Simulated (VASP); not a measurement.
# LaAgSb2 (P4/nmm) in VASP: relaxation of cell and atoms with PBEsol

Aim: the relaxation of cell and atoms of LaAgSb2 with PBEsol.

Program: VASP 6.6.1. These are calculated values, not measurements. Logs are shortened: lines on timing, memory, paths and dates and some standing lists are left out, and cuts for length are marked.

### 1 The cell of the first run

It takes space group P4/nmm (No. 129, tetragonal). The conventional cell has a = 4.359 Å, b = 4.359 Å, c = 10.787 Å, α = 90.00°, β = 90.00°, γ = 90.00°. La (site symmetry 4mm) has 8 Sb at 3.22 to 3.60 Å and 4 Ag at 3.34 Å and 4 La at 4.36 Å within 4.4 Å. Ag (site symmetry -4m2) has 8 Ag at 3.08 to 4.36 Å and 4 La at 3.34 Å and 4 Sb at 4.10 Å within 4.4 Å. Within 3.8 Å of Sb (site symmetry 4mm) lie 4 Sb at 2.90 Å and 4 La at 3.22 Å. Within 3.8 Å of Sb (site symmetry -4m2) lie 8 Sb at 2.90 to 3.08 Å and 4 La at 3.60 Å.

### 2 Relaxation of cell and atoms, PBEsol, target pressure 10 GPa, at which the enthalpy is minimised

INCAR reads:

```
PREC = Accurate ; ENCUT = 600
EDIFF = 1E-6 ; ISMEAR = -1
SIGMA = 0.1 ; LREAL = False
LASPH = True ; NELM = 60
ALGO = Normal ; ISIF = 3
LWAVE = False ; LCHARG = False
GGA = PS ; IBRION = 2
NSW = 80 ; EDIFFG = -0.01
PSTRESS = 100.0
```

KPOINTS reads:

```
Automatic mesh
0
Gamma
  6 6 3
```

POSCAR reads:

```
LaAgSb2
1.0
    4.3590000000      0.0000000000      0.0000000000
    0.0000000000      4.3590000000      0.0000000000
    0.0000000000      0.0000000000     10.7870000000
La Ag Sb
2 2 4
Direct
    0.5000000000      0.0000000000      0.7651000000
    0.0000000000      0.5000000000      0.2349000000
    0.0000000000      0.0000000000      0.0000000000
    0.5000000000      0.5000000000      0.0000000000
    0.5000000000      0.0000000000      0.3220000000
    0.0000000000      0.5000000000      0.6780000000
    0.0000000000      0.0000000000      0.5000000000
    0.5000000000      0.5000000000      0.5000000000
```

Potentials or basis: VASP PAW PBE potentials, release 64 (La, Ag, Sb).

The run is started by

```console
cat potpaw_PBE.64/La/POTCAR potpaw_PBE.64/Ag/POTCAR potpaw_PBE.64/Sb/POTCAR > POTCAR
mpirun -np 1 vasp_std > vasp.out
```

OUTCAR:

```text
PREC = Accurate
   ENCUT = 600
   EDIFF = 1E-6
   ISMEAR = -1
   LREAL = False
   LASPH = True
   NELM = 60
   ISIF = 3
   GGA = PS
   IBRION = 2
   NSW = 80
   EDIFFG = -0.01
   PSTRESS = 100.0

 ion  position               nearest neighbor table
   1  0.500  0.000  0.765-   6 3.22   6 3.22   6 3.22   6 3.22   4 3.34   3 3.34   3 3.34   4 3.34
                             7 3.60   8 3.60   7 3.60   8 3.60
   2  0.000  0.500  0.235-   5 3.22   5 3.22   5 3.22   5 3.22   4 3.34   4 3.34   3 3.34   3 3.34
                             7 3.60   8 3.60   8 3.60   7 3.60
   3  0.000  0.000  0.000-   4 3.08   4 3.08   4 3.08   4 3.08   2 3.34   1 3.34   1 3.34   2 3.34
[... 7 lines left out ...]
   7  0.000  0.000  0.500-   5 2.90   6 2.90   6 2.90   5 2.90   8 3.08   8 3.08   8 3.08   8 3.08
                             1 3.60   2 3.60   2 3.60   1 3.60
   8  0.500  0.500  0.500-   5 2.90   6 2.90   5 2.90   6 2.90   7 3.08   7 3.08   7 3.08   7 3.08
                             2 3.60   1 3.60   2 3.60   1 3.60

  LATTYP: Found a simple tetragonal cell.
 ALAT       =     4.3590000000
 C/A-ratio  =     2.4746501491

  Lattice vectors:

 A1 = (   4.3590000000,   0.0000000000,   0.0000000000)
 A2 = (   0.0000000000,   4.3590000000,   0.0000000000)
 A3 = (   0.0000000000,   0.0000000000,  10.7870000000)

Analysis of symmetry for initial positions (statically):
=====================================================================
 Subroutine PRICEL returns:
 Original cell was already a primitive cell.

 Routine SETGRP: Setting up the symmetry group for a
 simple tetragonal supercell.

 Subroutine GETGRP returns: Found 16 space group operations
 (whereof  8 operations were pure point group operations)
 out of a pool of 16 trial point group operations.

The static configuration has the point symmetry D_2d.
 The point group associated with its full space group is D_4h.

Analysis of symmetry for dynamics (positions and initial velocities):
=====================================================================
 Subroutine PRICEL returns:
 Original cell was already a primitive cell.

 Routine SETGRP: Setting up the symmetry group for a
 simple tetragonal supercell.

 Subroutine GETGRP returns: Found 16 space group operations
 (whereof  8 operations were pure point group operations)
 out of a pool of 16 trial point group operations.

The dynamic configuration has the point symmetry D_2d.
 The point group associated with its full space group is D_4h.

 Subroutine INISYM returns: Found 16 space group operations
 (whereof  8 operations are pure point group operations),
 and found     1 'primitive' translations

----------------------------------------------------------------------------------------
[... 114 lines left out ...]
   EFERMI =   0.00;   METHOD = LEGACY
   ISMEAR =    -1;   SIGMA  =   0.10  broadening in eV -4-tet -1-fermi 0-gaus
   EFERMI_NEDOS =   21; number of points for ismear=-14 and -15
   IALGO  =     38    algorithm
   IMIX   =      4    mixing-type and parameters
     AMIX     =   0.40;   BMIX     =  1.00
     AMIX_MAG =   1.60;   BMIX_MAG =  1.00
  volume/ion in A,a.u.               =      25.62       172.89
  Fermi-wavevector in a.u.,A,eV,Ry     =   1.110649  2.098822 16.783336  1.233540
  Thomas-Fermi vector in A             =   2.247203
   LORBIT       =      0    0 simple, 1 ext, 2 COOP (PROOUT), +10 PAW based schemes
   GGA     = PS    functional components
   LHFCALC =     F    Hartree Fock is set to
   AEXX    =    0.0000 exact exchange contribution
   IVDW    =     0    specifies the selected vdW correction
   LEPSILON=     F    determine dielectric tensor
   LRPA    =     F    only Hartree local field effects (RPA)
 conjugate gradient relaxation of ions
 non-spin polarized calculation
  energy-cutoff  :      600.00
  volume of cell :      204.96
 maximum number of plane-waves:      6871
 NGX is ok and might be reduce to    36
   NGX = 17   NGY = 17   NGZ = 43

--------------------------------------- Ionic step        1  -------------------------------------------

 number of electron      63.9999995 magnetization

 Free energy of the ion-electron system (eV)
  ---------------------------------------------------
  ext. energy  EPLUGINS =         0.00000000
  ---------------------------------------------------
  free energy    TOTEN  =       -35.54319089 eV

  energy without entropy =      -35.34709811  energy(sigma->0) =      -35.44514450

------------------------ aborting loop because EDIFF is reached ----------------------------------------

  FORCE on cell =-STRESS in cart. coord.  units (eV):
  Direction    XX          YY          ZZ          XY          YZ          ZX
  --------------------------------------------------------------------------------------
  -------------------------------------------------------------------------------------
  Total       10.2579629     10.2579629     10.5217305      0.0000000      0.0000000     -0.0000000
  in kB       80.1857676     80.1857676     82.2476198      0.0000000      0.0000000     -0.0000000
  external PRESSURE =     -19.1269483 kB  Pullay stress =     100.0000000 kB
[... 115 lines left out ...]
  energy  without entropy=      -36.5552803474  energy(sigma->0) =      -36.59537285

  enthalpy is  TOTEN    =       -25.9421335858 eV   P V=       10.6933317749

 E-fermi :  10.1921     XC(G=0): -11.2297

 val. band max:       10.1419753789   @ k =   0.3333   0.0000   0.3333
 cond. band min:      10.2303860088   @ k =   0.3333   0.1667   0.0000
 fundamental gap:      0.0884106299
 Fermi energy:        10.1921141409

 k-point     1 :       0.0000    0.0000    0.0000
  band No.  band energies     occupation
      1     -22.0333      2.00000
      2     -22.0293      2.00000
      3      -6.2743      2.00000
      4      -6.0363      2.00000
      5      -5.8944      2.00000
      6      -5.8944      2.00000
[... 809 lines left out ...]
     37      12.5704      0.00000
     38      12.5704      0.00000

[... ionic steps 4 to 24 ...]

--------------------------------------- Ionic step       25  -------------------------------------------

 number of electron      63.9999999 magnetization

------------------------ aborting loop because EDIFF is reached ----------------------------------------
[... 83 lines left out ...]
--------------------------------------- Ionic step       27  -------------------------------------------

 number of electron      63.9999999 magnetization

 Free energy of the ion-electron system (eV)
  ---------------------------------------------------
  ext. energy  EPLUGINS =         0.00000000
  ---------------------------------------------------
  free energy    TOTEN  =       -41.18466234 eV

  energy without entropy =      -41.12204618  energy(sigma->0) =      -41.15335426

 E-fermi :   9.9481     XC(G=0): -11.1801

 val. band max:        9.9173190261   @ k =   0.3333   0.0000   0.3333
 cond. band min:      10.1235125044   @ k =   0.1667   0.1667   0.3333
 fundamental gap:      0.2061934783
 Fermi energy:         9.9480945520

 k-point     1 :       0.0000    0.0000    0.0000
  band No.  band energies     occupation
      1     -22.1743      2.00000
      2     -22.1716      2.00000
      3      -6.4273      2.00000
      4      -6.1943      2.00000
      5      -5.9991      2.00000
      6      -5.9991      2.00000
[... 848 lines left out ...]
  energy  without entropy=      -41.1220461827  energy(sigma->0) =      -41.15335426

  enthalpy is  TOTEN    =       -29.8023805959 eV   P V=       11.3822817419

 reached required accuracy - stopping structural energy minimisation
```

OSZICAR:

```text
N       E                     dE             d eps       ncg     rms          rms(c)
DAV:   1     0.635396384383E+03    0.63540E+03   -0.25797E+04  1520   0.226E+03
[... 275 lines left out ...]
  26 F= -.29802342E+02 E0= -.29771067E+02  d E =-.795678E-03
       N       E                     dE             d eps       ncg     rms          rms(c)
DAV:   1    -0.411847983522E+02    0.59710E-02   -0.41155E-03  2032   0.495E-01    0.742E-02
DAV:   2    -0.411846736302E+02    0.12472E-03   -0.57848E-04  2440   0.225E-01    0.356E-02
DAV:   3    -0.411846647259E+02    0.89043E-05   -0.54286E-05  2384   0.573E-02    0.225E-02
DAV:   4    -0.411846622019E+02    0.25240E-05   -0.19034E-05  2520   0.313E-02    0.445E-03
DAV:   5    -0.411846623378E+02   -0.13588E-06   -0.32695E-06  1506   0.157E-02
  27 F= -.29802381E+02 E0= -.29771073E+02  d E =-.382330E-04
```

Run time: 40 min. Hardware: 1 thread of Intel Xeon 6975P-C (Granite Rapids), shared host; peak memory 0.54 GiB.

Results:

* Free energy: -41.1847 eV
* Relaxed volume: 22.80 Å³/atom
* Relaxed cell: a = 4.264 Å, b = 4.264 Å, c = 10.029 Å, α = 90.00°, β = 90.00°, γ = 90.00°
* Space group after relaxing (to 0.1 Å): P4/nmm (No. 129)
* Energy change on relaxing (the run minimises the enthalpy): -705.2 meV/atom
* Ionic steps: 27
* Pressure after relaxing: 10.0 GPa
* Largest force after relaxing: 0.009 eV/Å
* Band gap on the k mesh: zero (bands 32 and 33 overlap by 0.88 eV)

Forces on the atoms (eV/Å):
```
La   0.000  0.000 -0.009
La   0.000  0.000  0.009
Ag   0.000  0.000  0.000
Ag   0.000  0.000  0.000
Sb   0.000  0.000 -0.004
Sb   0.000  0.000  0.004
Sb   0.000  0.000  0.000
Sb   0.000  0.000  0.000
```

Step by step:
| step | energy change (eV) | largest force (eV/Å) | pressure (GPa) | volume (Å³) |
| --- | --- | --- | --- | --- |
| 1 | 0.0000 | 4.0314 | 8.09 | 204.96 |
| 2 | -0.9126 | 3.1851 | 9.71 | 196.02 |
| 3 | -1.0923 | 1.9946 | 22.05 | 171.33 |
| 4 | -1.8345 | 2.0689 | 19.66 | 172.90 |
| 5 | -3.7577 | 2.0714 | 13.77 | 177.54 |
| 6 | -5.2841 | 1.7653 | 8.78 | 186.39 |
| 7 | -5.2456 | 1.8806 | 9.11 | 184.31 |
| 8 | -5.2620 | 1.8672 | 9.05 | 184.55 |
| 9 | -5.3079 | 1.6890 | 9.36 | 183.86 |
| 10 | -5.3550 | 1.0719 | 10.55 | 181.78 |
| 11 | -4.9501 | 1.3708 | 14.21 | 177.66 |
| 12 | -5.3135 | 0.6876 | 11.37 | 180.63 |
| 13 | -5.5378 | 0.4832 | 9.66 | 182.91 |
| 14 | -5.7728 | 0.2451 | 7.59 | 186.04 |
| 15 | -5.7173 | 0.1677 | 8.66 | 184.23 |
| 16 | -5.6022 | 0.2428 | 10.17 | 181.91 |
| 17 | -5.5916 | 0.2575 | 10.28 | 181.74 |
| 18 | -5.6178 | 0.1871 | 10.07 | 182.07 |
| 19 | -5.6588 | 0.0915 | 9.75 | 182.67 |
| 20 | -5.6536 | 0.0784 | 9.80 | 182.58 |
| 21 | -5.6286 | 0.0592 | 10.09 | 182.17 |
| 22 | -5.6242 | 0.0560 | 10.11 | 182.10 |
| 23 | -5.6329 | 0.0413 | 10.07 | 182.23 |
| 24 | -5.6397 | 0.0297 | 10.03 | 182.34 |
| 25 | -5.6530 | 0.0237 | 9.91 | 182.55 |
| 26 | -5.6476 | 0.0161 | 9.96 | 182.46 |
| 27 | -5.6415 | 0.0094 | 10.03 | 182.36 |

Final structure:
```
CELL_PARAMETERS angstrom
4.26427 0.00000 0.00000
0.00000 4.26427 0.00000
0.00000 0.00000 10.02884
ATOMIC_POSITIONS crystal
La 0.50000 0.00000 0.74337
La 0.00000 0.50000 0.25663
Ag 0.00000 0.00000 0.00000
Ag 0.50000 0.50000 0.00000
Sb 0.50000 0.00000 0.17900
Sb 0.00000 0.50000 0.82100
Sb 0.00000 0.00000 0.50000
Sb 0.50000 0.50000 0.50000
```

Caveat: the cell is relaxed towards a set pressure, so the run minimises the enthalpy, not the energy; the PAW data sets were made with another functional, which shifts forces and pressure a little; spin-orbit coupling is left out, which moves the levels of the heavy elements.

The gap in the log of VASP goes by the Fermi energy; the results here count the filled bands.